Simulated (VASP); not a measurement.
# InSe: molecular dynamics, part 2 of 6

How do the atoms of InSe move at these temperatures? The start is a cell from a database of measured crystal structures.

VASP 6.6.1; LDA; plane waves and PAW (In, Se).

So far. Step 2 (Relax the host): The run ended after 20 ionic steps, 1.814 eV below its first step, once forces and stress met EDIFFG = -0.02. The relaxed cell has a = 3.986, c = 16.427 Å (conventional setting).

The database entry behind the starting cell differs from later determinations by our own check (c about 1.7 % long), so it need not match the best structure at ambient conditions.

### Step 3. Relax the host again, on a new basis

The volume changed by more than 5 %, so the plane waves of the start no longer fit; a second relaxation removes that error.

The input, INCAR:

```
SYSTEM = InSe
PREC = Accurate
ENCUT = 350
EDIFF = 1E-06
NELM = 120
ISMEAR = 0
SIGMA = 0.1
LREAL = .FALSE.
ALGO = Normal
GGA = CA
NBANDS = 26
LORBIT = 11
LWAVE = .FALSE.
LCHARG = .FALSE.
KPAR = 4
LASPH = .TRUE.
IBRION = 2
NSW = 30
ISIF = 3
EDIFFG = -0.02
POTIM = 0.4
```

The input, POSCAR:

```
InSe
1.0
    3.9857651497      0.0000000000      0.0000000000
   -1.9928825749      3.4517738732      0.0000000000
    0.0000000000      0.0000000000     16.4271995765
In Se
4 4
Direct
    0.6666666667      0.3333333333      0.8331650889
    0.3333333333      0.6666666667      0.3331650889
    0.6666666667      0.3333333333      0.6668349111
    0.3333333333      0.6666666667      0.1668349111
    0.6666666667      0.3333333333      0.4113092555
    0.3333333333      0.6666666667      0.9113092555
    0.6666666667      0.3333333333      0.0886907445
    0.3333333333      0.6666666667      0.5886907445
```

The input, KPOINTS:

```
Automatic mesh
0
Gamma
6 6 2
0 0 0
```

The projector-augmented-wave data sets are In and Se (LDA family, release 64).

Run with:

```sh
mpirun -np 4 vasp_std
```

What it wrote:

```text
[... set-up lines as in an earlier step ...]
 entering main loop
       N       E                     dE             d eps       ncg     rms          rms(c)
DAV:   1     0.152915624989E+03    0.15292E+03   -0.10537E+04   728   0.808E+02
DAV:   2    -0.188036261205E+02   -0.17172E+03   -0.16530E+03   966   0.155E+02
DAV:   3    -0.342071348787E+02   -0.15404E+02   -0.15316E+02   938   0.521E+01
DAV:   4    -0.344439765846E+02   -0.23684E+00   -0.23644E+00   942   0.739E+00
DAV:   5    -0.344475909725E+02   -0.36144E-02   -0.36121E-02   920   0.868E-01    0.102E+01
DAV:   6    -0.335415625287E+02    0.90603E+00   -0.12888E+00   850   0.425E+00    0.627E+00
DAV:   7    -0.333637433349E+02    0.17782E+00   -0.69286E-01   798   0.278E+00    0.107E+00
DAV:   8    -0.333472620231E+02    0.16481E-01   -0.53880E-02   882   0.982E-01    0.620E-01
DAV:   9    -0.333456755194E+02    0.15865E-02   -0.10282E-02   810   0.423E-01    0.160E-01
DAV:  10    -0.333455875924E+02    0.87927E-04   -0.42914E-04   954   0.909E-02    0.890E-02
DAV:  11    -0.333455834705E+02    0.41219E-05   -0.15193E-04   848   0.502E-02    0.170E-02
DAV:  12    -0.333455835448E+02   -0.74246E-07   -0.47262E-06   916   0.910E-03
   1 F= -.33345584E+02 E0= -.33345470E+02  d E =-.333456E+02
 curvature:   0.00 expect dE= 0.000E+00 dE for cont linesearch  0.000E+00
 trial: gam= 0.00000 g(F)=  0.650E-04 g(S)=  0.974E-04 ort = 0.000E+00 (trialstep = 0.100E+01)
 search vector abs. value=  0.162E-03
 reached required accuracy - stopping structural energy minimisation
```

It took 32 s on 4 MPI ranks of Intel Xeon Platinum 8259CL at 2.50GHz (Skylake/Cascade Lake), shared host; peak memory 0.82 GiB; 82 s of CPU time.

From OUTCAR (step 3):

```text
  LATTYP: Found a hexagonal cell.
 ALAT       =     3.9857651497
 C/A-ratio  =     4.1214670106

 Found     14 irreducible k-points:

   k-points           NKPTS =     14   k-points in BZ     NKDIM =     14   number of bands    NBANDS=     26

   dimension x,y,z NGX =    24 NGY =   24 NGZ =  100
   dimension x,y,z NGXF=    48 NGYF=   48 NGZF=  200

   ENCUT  =  350.0 eV  25.72 Ry    5.07 a.u.   6.08  6.08 25.06*2*pi/ulx,y,z

   NELECT =      36.0000    total number of electrons

 E-fermi :   3.3483

 k-point     1 :       0.0000    0.0000    0.0000
  band No.  band energies     occupation
    ...
     14       2.0060      2.00000
     15       2.0060      2.00000
     16       2.0912      2.00000
     17       2.0912      2.00000
     18       3.2094      1.95046
     19       3.4871      0.04954
     20       4.9853      0.00000
     21       5.2490      0.00000
     22       5.2642      0.00000
     23       7.3115      0.00000
    ...

 k-point     2 :       0.1667    0.0000    0.0000
  band No.  band energies     occupation
    ...
     14       1.5044      2.00000
     15       1.7068      2.00000
     16       1.8360      2.00000
     17       2.0277      2.00000
     18       2.9628      2.00000
     19       4.8119      0.00000
     20       5.3767      0.00000
     21       5.6897      0.00000
     22       6.0556      0.00000
     23       6.6738      0.00000
    ...

  Total       -0.0985410     -0.0985410     -0.0278658      0.0000000      0.0000000     -0.0000000
  in kB       -0.6985703     -0.6985703     -0.1975445      0.0000000      0.0000000     -0.0000000
  external PRESSURE =      -0.5315617 kB  Pullay stress =       0.0000000 kB

  energy-cutoff  :      350.00
  volume of cell :      226.00
      direct lattice vectors                 reciprocal lattice vectors
     3.985765150  0.000000000  0.000000000     0.250892856  0.144853058  0.000000000
    -1.992882575  3.451773873  0.000000000     0.000000000  0.289706115  0.000000000
     0.000000000  0.000000000 16.427199577     0.000000000  0.000000000  0.060874648

 POSITION                                       TOTAL-FORCE (eV/Angst)
 -----------------------------------------------------------------------------------
      1.99288      1.15059     13.68657         0.000000      0.000000      0.015412
     -0.00000      2.30118      5.47297        -0.000000      0.000000      0.015412
      1.99288      1.15059     10.95423         0.000000     -0.000000     -0.015412
     -0.00000      2.30118      2.74063        -0.000000     -0.000000     -0.015412
      1.99288      1.15059      6.75666         0.000000      0.000000     -0.013555
     -0.00000      2.30118     14.97026         0.000000     -0.000000     -0.013555
      1.99288      1.15059      1.45694        -0.000000      0.000000      0.013555
     -0.00000      2.30118      9.67054        -0.000000     -0.000000      0.013555
 -----------------------------------------------------------------------------------
    total drift:                               -0.000000      0.000000      0.000000

  FREE ENERGIE OF THE ION-ELECTRON SYSTEM (eV)
  ---------------------------------------------------
  free  energy   TOTEN  =       -33.3455835448 eV

  energy  without entropy=      -33.3453557033  energy(sigma->0) =      -33.34546962

 total charge
# of ion       s       p       d       tot
------------------------------------------
    1        1.235   1.337   0.187   2.759
    2        1.235   1.337   0.187   2.759
    3        1.235   1.337   0.187   2.759
    4        1.235   1.337   0.187   2.759
    5        1.481   2.330   0.021   3.832
    6        1.481   2.330   0.021   3.832
    7        1.481   2.330   0.021   3.832
    8        1.481   2.330   0.021   3.832
--------------------------------------------------
tot         10.864  14.669   0.834  26.367

[... 3 parts as in an earlier step ...]

[... 7 further parts left out ...]
```

CONTCAR:

```
InSe
   1.00000000000000
     3.9857651497000002    0.0000000000000000    0.0000000000000000
    -1.9928825749000001    3.4517738732000001    0.0000000000000000
     0.0000000000000000    0.0000000000000000   16.4271995765000014
  In              Se
     4     4
Direct
     0.6666666667000030    0.3333333332999970    0.8331650889000031
     0.3333333332999970    0.6666666667000030    0.3331650889000031
     0.6666666667000030    0.3333333332999970    0.6668349110999969
     0.3333333332999970    0.6666666667000030    0.1668349110999969
     0.6666666667000030    0.3333333332999970    0.4113092555000009
     0.3333333332999970    0.6666666667000030    0.9113092555000009
     0.6666666667000030    0.3333333332999970    0.0886907444999991
     0.3333333332999970    0.6666666667000030    0.5886907444999991
```

Little changed from the start: no atom moved by 0.005 Å and no cell edge by 0.1 %.

This step gave:

```yaml
electronic_cycles: 12
free_energy_toten: -33.35 eV
energy_at_zero_smearing: -33.35 eV
fermi_energy: 3.348 eV
gap_on_the_k_mesh: 0.2777 eV
least_direct_gap_on_the_k_mesh: 0.2777 eV
```

The start already met the threshold, so nothing moved.

[end of part 2 of 6]

[Lines on the potential files, build, host, timing and source positions are cut from VASP's logs without a mark.]

[Logs are printed without paths, hosts, clocks, repeated set-up lines and the standing remarks that a program may print on its own settings, such as how far it seeks lower states.]

[Hosts, paths, dates, database ids (printed as entryN), source tags and the programs' standing remarks are cut or masked in the printed files.]

[Runs that stopped without an error message from VASP are left out.]
